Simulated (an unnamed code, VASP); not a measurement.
# InMo8S14: VASP beside the unnamed code, part 2 of 2

One calculation is typed for both programs; each brings its own data sets and cutoff. How far apart do they land?  The structure shown is the end of the VASP relaxation below.

VASP 6.6.1 and the unnamed code.

So far: Starting point; VASP: relaxation, PBE.

### Step 3. The unnamed code: single point, PBE

Level of this step: the unnamed code beside VASP: Kohn-Sham DFT, plane waves, PBE (unnamed code).

The unnamed code runs on its default PAW (the set named soft_2) files.

The same cell, functional, mesh and smearing now go to the unnamed code, which takes its cutoff from its data sets.

Input file input.yaml:

```yaml
crystal:
  lattice:
    - [6.36732634, 0.0, 0.0]
    - [-3.18366317, 5.51426637, 0.0]
    - [0.0, 0.0, 13.76360798]
  atoms:
    - { symbol: Mo, position: [0.33398753, 0.16767301, 0.74917528] }
    - { symbol: Mo, position: [0.33439405, 0.66763143, 0.74901072] }
    - { symbol: Mo, position: [0.83398215, 0.16757984, 0.74903128] }
    - { symbol: Mo, position: [0.83413002, 0.66806547, 0.74900814] }
    - { symbol: Mo, position: [0.17517788, 0.32464825, 0.24233165], spin: 0.6 }
    - { symbol: Mo, position: [0.17513069, 0.84856353, 0.24228635] }
    - { symbol: Mo, position: [0.65064858, 0.32454571, 0.24253261], spin: 0.6 }
    - { symbol: Mo, position: [0.66719638, 0.83240147, 0.24287091] }
    - { symbol: S, position: [0.3331206, 0.66554128, 0.35432755] }
    - { symbol: S, position: [0.83437376, 0.16684717, 0.354525] }
    - { symbol: S, position: [0.83449143, 0.66578959, 0.35448312] }
    - { symbol: S, position: [0.16722759, 0.33397915, 0.86268035] }
    - { symbol: S, position: [0.16785414, 0.8344181, 0.86249671] }
    - { symbol: S, position: [0.66746907, 0.33459158, 0.86255916] }
    - { symbol: S, position: [0.66743487, 0.83442314, 0.86264116] }
    - { symbol: S, position: [0.3323105, 0.66519109, 0.13132027] }
    - { symbol: S, position: [0.83403318, 0.16752832, 0.13155814] }
    - { symbol: S, position: [0.83428139, 0.66464922, 0.13144395] }
    - { symbol: S, position: [0.16839307, 0.33350075, 0.63508952] }
    - { symbol: S, position: [0.16850406, 0.83631108, 0.63512487] }
    - { symbol: S, position: [0.66541026, 0.33369389, 0.63520855] }
    - { symbol: S, position: [0.66749252, 0.83453591, 0.63566012] }
    - { symbol: In, position: [0.3338393, 0.16509435, 0.43351246], spin: 0.6 }
hamiltonian:
  xc: pbe
  pseudopotentials: { kind: paw }
magnetization:
  spin_polarized: true
kpoints:
  mp_grid: { grid: [2, 2, 1] }
scf:
  occupations: { method: gaussian, width: 0.05 }
  n_extra_bands: 11
output:
  forces: true
  eigenvalues: true
  write_density: true
  write_potential: true
  elf: true
  volumetric_format: npy
```

Launch:

```
$ dft run input.yaml --threads 8 --pin off --max-ram 18432MiB --backend cpu --events-out ev --progress --plain --runs-dir out
```

Numbers of over 12 decimals in the logs are rounded to 6 here.

The program printed:

```text
Warning: the band count 116 (scf.n_extra_bands) hosts the net moment |M| = 1.8000 μB (N_el = 209) but caps the reachable moment at 2·n_bands − N_el = 23.0000 μB, below the 129 bands that the automatic rule leaves for it — a moment growing past the seed, or the majority channel's smearing tail, pins there with fewer empty majority states than that count leaves; raise or omit scf.n_extra_bands unless the cap is intended
scf.n_extra_bands = 11 over 105 filled bands (N_el = 209.0): the run solves 116 bands
Engine: dft, aarch64-unknown-linux-gnu
Pseudopotentials: kind: paw
Pseudopotential: Mo, paw, valence charge 14, recommended cutoff 420 eV (normal), Mo.paw
Pseudopotential: S, paw, valence charge 6, recommended cutoff 420 eV (normal), S.paw
Pseudopotential: In, paw, valence charge 13, recommended cutoff 420 eV (normal), In.paw
Functional definition: PBE
  parameter kappa = 0.804
  parameter beta = 0.066725
  exchange = pbe_x(kappa = kappa, mu = beta*pi^2/3)
  correlation = pbe_c(beta = beta)
Crystal: 23 atoms, lattice volume = 483.256 Å³
Basis set: ecut = 420 eV, 9489 PW (Γ), exchange–correlation on 90×90×192 points (8 copies of the dense FFT grid, shifted against one another)
Bands: 116, of which v1, the nominal top of the filled ones, is band 105 counted from 1 (104 counted from 0)
Symmetry: 1 space group operations
Space group: P1 (ITA 1), of the structure as read, at distance tolerance 7.8e-5 Å
Magnetic group: BNS 1.1 (UNI 1), of the structure as read, at distance tolerance 7.8e-5 Å
k-points: 4
Non-local potential: Mo, projectors of the file, l = 0: 3, l = 1: 2, l = 2: 2, l = 3: 1
Non-local potential: S, projectors of the file, l = 0: 2, l = 1: 2, l = 2: 2
Non-local potential: In, projectors of the file, l = 0: 2, l = 1: 2, l = 2: 2, l = 3: 2
PAW form: soft (Blöchl's): semilocal exchange-correlation on the pseudo side does not see the compensation charge
PAW one-centre angular grid: Mo, 590 points (default); XC on 64 Gauss nodes
PAW one-centre angular grid: S, 110 points (default); XC on 64 Gauss nodes
PAW one-centre angular grid: In, 590 points (default); XC on 64 Gauss nodes
Initial density: superposition of atomic densities (chi_scale 0.1, normalization cell, long waves kept (reshape's long-wave potential 0.79 eV rms))
Starting moments: Σ|m| = 1.8 μB on 3 of 23 sites
Initial wavefunctions: pseudopotential atomic-orbital guess
Functional: x = pbe(κ = 0.804, μ = 0.219515), c = pbe(β = 0.066725)
SCF iter   1: F=—  HF=-57905.132370 eV  |F-HF|=—  |Δ(HF+E_count)|=         —  Δρ=4.44e-2 (↑4.44e-2 ↓4.28e-2)  dr2=8.23e1  dr2_m=7.70e-2  M=0.473 μB ∫|m|=0.753 μB  β_m=0.30  ethr=3.10e-3  ⟨swp⟩=6.4  Hψ=3608  notcnv=0
Mixer restart at iter 1: flushing history
preconditioner: auto → Resta (q_TF=auto, 2.373 Å⁻¹)  ε∞=7.1  [insulator: Δε(μ)=0.115 eV  Ē_g=8.259 eV  σ=0.050 eV  W_gap=0.90  n_scr=112 (ndim 8)  ℏωp=20.3 eV  f_vac=0.081  D(μ)=1.62/eV (n_scr^D=2)  ε∞_Penn≈7.1]
spin=Collinear: Resta preconditioning applied to the charge; magnetization (m = ρ↑ − ρ↓) channel mixes plain (no charge-response kernel on spin).
SCF iter   2: F=—  HF=-57893.302747 eV  |F-HF|=—  |Δ(HF+E_count)|=    1.18e1  Δρ=2.15e-2 (↑2.15e-2 ↓1.88e-2)  dr2=1.22e1  dr2_m=7.23e-2  M=0.003 μB ∫|m|=0.511 μB  β_m=0.38  ethr=3.10e-3  ⟨swp⟩=3.0  Hψ=2008  notcnv=0  defer=41
SCF iter   3: F=—  HF=-57891.198366 eV  |F-HF|=—  |Δ(HF+E_count)|=    2.10e0  Δρ=9.28e-3 (↑9.28e-3 ↓9.28e-3)  dr2=2.15e0  dr2_m=2.29e-2  M=0.000 μB ∫|m|=0.328 μB  β_m=0.48  ethr=3.10e-3  ⟨swp⟩=3.0  Hψ=1600  notcnv=0  defer=42
SCF iter   4: F=—  HF=-57891.043161 eV  |F-HF|=—  |Δ(HF+E_count)|=   1.55e-1  Δρ=5.91e-3 (↑5.91e-3 ↓5.62e-3)  dr2=1.11e0  dr2_m=7.36e-3  M=0.000 μB ∫|m|=0.248 μB  β_m=0.59  ethr=1.03e-3  ⟨swp⟩=2.9  Hψ=1283  notcnv=0  defer=42
SCF iter   5: F=—  HF=-57890.927938 eV  |F-HF|=—  |Δ(HF+E_count)|=   1.15e-1  Δρ=3.38e-3 (↑3.30e-3 ↓3.38e-3)  dr2=5.46e-1  dr2_m=8.10e-4  M=0.000 μB ∫|m|=0.126 μB  β_m=0.51  ethr=5.33e-4  ⟨swp⟩=3.5  Hψ=1440  notcnv=0  defer=42
SCF iter   6: F=—  HF=-57890.882313 eV  |F-HF|=—  |Δ(HF+E_count)|=   4.56e-2  Δρ=9.90e-4 (↑9.66e-4 ↓9.90e-4)  dr2=3.49e-2  dr2_m=2.04e-4  M=0.000 μB ∫|m|=0.091 μB  β_m=0.60  ethr=2.61e-4  ⟨swp⟩=3.6  Hψ=1332  notcnv=0  defer=34
SCF iter   7: F=—  HF=-57890.884802 eV  |F-HF|=—  |Δ(HF+E_count)|=   2.49e-3  Δρ=6.40e-4 (↑6.40e-4 ↓5.56e-4)  dr2=1.73e-2  dr2_m=7.71e-5  M=-0.000 μB ∫|m|=0.061 μB  β_m=0.65  ethr=1.67e-5  ⟨swp⟩=2.0  Hψ=1334  notcnv=0  defer=34
SCF iter   8: F=—  HF=-57890.887157 eV  |F-HF|=—  |Δ(HF+E_count)|=   2.36e-3  Δρ=2.49e-4 (↑2.49e-4 ↓2.16e-4)  dr2=2.45e-3  dr2_m=1.85e-5  M=-0.000 μB ∫|m|=0.032 μB  β_m=0.76  ethr=8.28e-6  ⟨swp⟩=2.0  Hψ=1308  notcnv=0  defer=34
SCF iter   9: F=—  HF=-57890.888377 eV  |F-HF|=—  |Δ(HF+E_count)|=   1.22e-3  Δρ=1.87e-4 (↑1.75e-4 ↓1.87e-4)  dr2=1.48e-3  dr2_m=6.67e-6  M=-0.000 μB ∫|m|=0.018 μB  β_m=0.71  ethr=1.17e-6  ⟨swp⟩=2.0  Hψ=1386  notcnv=0  defer=34
[...]
SCF iter  11: F=—  HF=-57890.888641 eV  |F-HF|=—  |Δ(HF+E_count)|=   2.55e-5  Δρ=5.45e-5 (↑5.45e-5 ↓4.78e-5)  dr2=9.33e-5  dr2_m=1.89e-6  M=-0.000 μB ∫|m|=0.010 μB  β_m=0.57  ethr=3.49e-7  ⟨swp⟩=2.0  Hψ=1307  notcnv=0  defer=34
SCF iter  12: F=—  HF=-57890.888708 eV  |F-HF|=—  |Δ(HF+E_count)|=   6.65e-5  Δρ=2.41e-5 (↑2.41e-5 ↓2.38e-5)  dr2=1.46e-5  dr2_m=7.99e-7  M=-0.000 μB ∫|m|=0.006 μB  β_m=0.69  ethr=4.46e-8  ⟨swp⟩=2.0  Hψ=1356  notcnv=0  defer=34
SCF iter  13: F=—  HF=-57890.888730 eV  |F-HF|=—  |Δ(HF+E_count)|=   2.25e-5  Δρ=1.89e-5 (↑1.18e-5 ↓1.89e-5)  dr2=8.95e-6  dr2_m=3.22e-7  M=-0.000 μB ∫|m|=0.004 μB  β_m=0.74  ethr=7.00e-9  ⟨swp⟩=2.6  Hψ=1364  notcnv=0  defer=34
SCF iter  14: F=—  HF=-57890.888737 eV  |F-HF|=—  |Δ(HF+E_count)|=   7.22e-6  Δρ=8.67e-6 (↑8.67e-6 ↓4.05e-6)  dr2=1.44e-6  dr2_m=7.41e-8  M=-0.000 μB ∫|m|=0.002 μB  β_m=0.84  ethr=4.28e-9  ⟨swp⟩=2.6  Hψ=1410  notcnv=0  defer=34
SCF iter  15: F=—  HF=-57890.888738 eV  |F-HF|=—  |Δ(HF+E_count)|=   1.06e-6  Δρ=9.45e-6 (↑6.13e-6 ↓9.45e-6)  dr2=3.36e-6  dr2_m=2.76e-8  M=-0.000 μB ∫|m|=0.001 μB  β_m=0.66  ethr=6.90e-10  ⟨swp⟩=3.0  Hψ=1562  notcnv=0  defer=34
SCF iter  16: F=—  HF=-57890.888738 eV  |F-HF|=—  |Δ(HF+E_count)|=   9.79e-8  Δρ=3.33e-6 (↑2.17e-6 ↓3.33e-6)  dr2=2.27e-7  dr2_m=1.61e-8  M=-0.000 μB ∫|m|=0.001 μB  β_m=0.78  ethr=6.90e-10  ⟨swp⟩=2.0  Hψ=1304  notcnv=0  defer=34
SCF iter  17: F=—  HF=-57890.888738 eV  |F-HF|=—  |Δ(HF+E_count)|=   1.42e-7  Δρ=2.73e-6 (↑2.73e-6 ↓2.08e-6)  dr2=2.54e-7  dr2_m=5.25e-9  M=-0.000 μB ∫|m|=0.001 μB  β_m=0.65  ethr=1.08e-10  ⟨swp⟩=3.0  Hψ=1627  notcnv=0  defer=34
SCF iter  18: F=—  HF=-57890.888738 eV  |F-HF|=—  |Δ(HF+E_count)|=   1.46e-8  Δρ=9.05e-7 (↑9.05e-7 ↓6.78e-7)  dr2=1.12e-8  dr2_m=1.48e-9  M=-0.000 μB ∫|m|=0.000 μB  β_m=0.83  ethr=1.08e-10  ⟨swp⟩=2.0  Hψ=1302  notcnv=0  defer=34
SCF iter  19: F=—  HF=-57890.888739 eV  |F-HF|=—  |Δ(HF+E_count)|=   9.54e-9  Δρ=6.13e-7 (↑6.13e-7 ↓5.78e-7)  dr2=1.42e-8  dr2_m=2.76e-10  M=0.000 μB ∫|m|=0.000 μB  β_m=0.83  ethr=5.38e-12  ⟨swp⟩=13.6  Hψ=6855  notcnv=0
SCF iter  20: F=-57890.888738 eV  HF=-57890.888739 eV  |F-HF|=3.81e-9  |Δ(HF+E_count)|=  5.53e-10  Δρ=3.57e-7 (↑3.57e-7 ↓3.54e-7)  dr2=4.87e-9  dr2_m=9.07e-11  M=0.000 μB ∫|m|=0.000 μB  ethr=5.38e-12  ⟨swp⟩=7.2  Hψ=5302  notcnv=0
SCF 1 converged in 20 iterations: F = -57890.888738 eV  dr2 = 4.87e-9
  greatest PAW one-centre occupation: 0.998 electrons in one spin orbital (limit 2), on the Mo atom at site 7 (counted from 0), in its partial waves of l = 0
WARN: the starting moments were not kept: the SCF closed with an absolute magnetisation of 7.5e-5 μB, where they sum to 1.8 μB in size (3 sites). That is at most 0.1 of that sum. Measured as dr2_m measures the in/out step, that magnetisation stands 4.0e-10 eV from none, at or under the dr2_threshold of 1.0e-7 eV: it is no larger than a step whose dr2_m would equal this threshold. The system may hold no moment; this S [...]
SCF converged after 20 iterations
Magnetization: 0.0000 μB (104.5000 up, 104.5000 down)
Absolute magnetization: 0.0001 μB (∫|ρ↑−ρ↓|, with the PAW one-centre terms)
Spin contamination: 0.0000 ħ² per cell (⟨S²⟩ above its minimum at these occupations)
Per-site moments (μB) at R_I (Å): [(-1.9887844738379593e-8, 0.993469), (6.681218842572829e-8, 0.994097), (-1.0819588330468798e-7, 0.994077), (6.591605519622085e-8, 0.994103), (1.0335390786716292e-5, 0.999223), (-2.0475943243551303e-5, 0.999074), (1.017350636686859e-5, 0.998767), (-6.276973347330209e-7, 0.988877), (3.895270203492505e-7, 0.988877), (-3.793563227289748e-7, 0.990240), (3.928063033894693e-7, 0.989147), (1 [...]
Free energy (F): -57890.888738 eV
Harris-Foulkes:  -57890.888739 eV  (|F-HF|=3.81e-9)
Internal energy: -57890.888695 eV  (E = F + TS)
E sigma→0 (E₀):  -57890.888717 eV
Entropy (-TS):   -0.000044 eV (-0.002 meV/atom)
Fermi energy:    9.396125 eV
--- Per-component energies (eV) ---
  E_band       = -1672.192832
  E_kinetic    = 5256.438308
  E_local      = -20195.224727  (includes V_loc(G=0)·N_el)
  E_nonlocal   = 1904.879331
  E_hartree    = 8014.279678
  E_xc         = -3040.496101
  E_vxc        = -3152.251381  (∫ρ·V_xc dr)
  E_paw        = -38163.096721  (= ΣΔE_a)
  E_vpaw       = -1514.599333  (= ΣTr[D̂ρ^β])
  E_aug_tail   = 0.000368  (compensation charges beyond the density's cutoff)
  E_ewald      = -11667.668831
  E_smearing   = -0.000044  (= −TS)
  E_closure    = 0.000000  (closes the sum)
  Σ components = -57890.888738   (vs F -57890.888738, Δ=0.00e0)
--- Forces (eV/Å), atoms counted from 1 ---
  atom   1  Mo     0.01068780     0.00779111    -0.03792171
  atom   2  Mo    -0.01277880     0.00625366    -0.03500430
  atom   3  Mo    -0.00311355     0.00457091    -0.04420607
  atom   4  Mo     0.00707178    -0.00844093    -0.03098146
  atom   5  Mo    -0.05014992     0.02268354     0.01606798
  atom   6  Mo     0.00470625    -0.05413789     0.01596466
  atom   7  Mo     0.06419583     0.01928713     0.01218911
  atom   8  Mo    -0.02021992     0.02836910    -0.03050101
  atom   9  S      0.00521248     0.00371560    -0.01496927
  atom  10  S     -0.00172667    -0.02512627    -0.03993352
  atom  11  S     -0.01174778     0.00204917    -0.02261925
  atom  12  S      0.00740986     0.01313128    -0.02823995
  atom  13  S     -0.01758707     0.00252973     0.00066087
  atom  14  S     -0.00874383    -0.00678651    -0.01180342
  atom  15  S      0.00358692     0.00028864    -0.02770490
  atom  16  S      0.01249186    -0.00018294     0.04548787
  atom  17  S      0.01386194    -0.01346709     0.03400569
  atom  18  S     -0.01315455     0.01551110     0.03756430
  atom  19  S      0.00379752    -0.01474224     0.03229072
  atom  20  S      0.00212407     0.00408732     0.03039224
  atom  21  S      0.00756363    -0.01188676     0.01862152
  atom  22  S      0.00153402    -0.00038859     0.02762047
  atom  23  In    -0.00502214     0.00489019     0.05301785
  max |Σ_I F_I| component: 1.58e-6 eV/Å
--- Band table (eV; the first three rows and the last of 8) ---
  k-point 0 ↑: bands = [... 101 lower, 8.7810, 9.2437, 9.5167, 9.6996, 9.7046, 10.2460, 10.2490, 10.4090, ... 7 higher]
  k-point 1 ↑: bands = [... 101 lower, 8.1276, 8.6442, 8.8145, 9.2683, 9.8930, 9.9897, 10.2710, 10.2741, ... 7 higher]
  k-point 2 ↑: bands = [... 101 lower, 8.1227, 8.6456, 8.8165, 9.2641, 9.8973, 9.9864, 10.2707, 10.2713, ... 7 higher]
  k-point 3 ↓: bands = [... 101 lower, 8.1220, 8.6454, 8.8170, 9.2620, 9.8964, 9.9865, 10.2693, 10.2754, ... 7 higher]
```

It took 21 s on 8 threads of Arm Neoverse N1, shared host; peak memory 2.1 GiB; 2.6 min of CPU time.

In the SCF lines HF is the Harris–Foulkes energy and dr2 the Hartree energy of the density residual, in eV; the loop may stop once dr2 is under the threshold and the program's other checks hold. Hψ counts applications of the Hamiltonian.

### Step 4. Side by side

Known differences besides the PAW data sets themselves: the data sets hold 209 valence electrons in the unnamed code (default PAW (the set named soft_2) files) and 135 in VASP; the cutoff is 420 eV in the unnamed code and 280 eV in VASP (PREC = Normal, projectors in real space). Total energies have different zeros and are not compared.

At this near-relaxed geometry the largest component of a force difference is 57 meV/Å.

### Step 5. Looking for the cause

The difference is large enough to ask for its cause, so further runs change the set-up of one program at a time, as the table lists.

```csv
run,r.m.s. force difference (meV/Å)
as above,15
The unnamed code's larger PAW set (cutoff 640 eV),14
norm-conserving potentials (cutoff 1088 eV),16
```

Wall times of the further runs, in the table's order: the unnamed code 48 s and the unnamed code 71 s, on 8 threads of Arm Neoverse N1, shared host.

### Step 6. Results

```yaml
r_m_s_force_difference_single_point_pbe: 15 meV/Å
```

**Reading.** The r.m.s. force difference is 15 meV/Å (single point, PBE), beyond the 12 meV/Å picked in this series as the mark of a large difference. For single point, PBE: no further run halves the r.m.s. force difference; only the unnamed code's side was varied, and the unnamed code's runs with other potentials lie closer to each other than to VASP, which for this quantity points to VASP's side; this was not tested here. How closely two codes agree says nothing of how well the functional describes the real material.

[Lines on the potential files, build, host, timing and source positions are cut from VASP's logs without a mark.]

[Logs are printed without paths, hosts, clocks, repeated set-up lines and the standing remarks that a program may print on its own settings, such as how far it seeks lower states.]

[Hosts, paths, dates, database ids (printed as entryN), source tags and the programs' standing remarks are cut or masked in the printed files.]
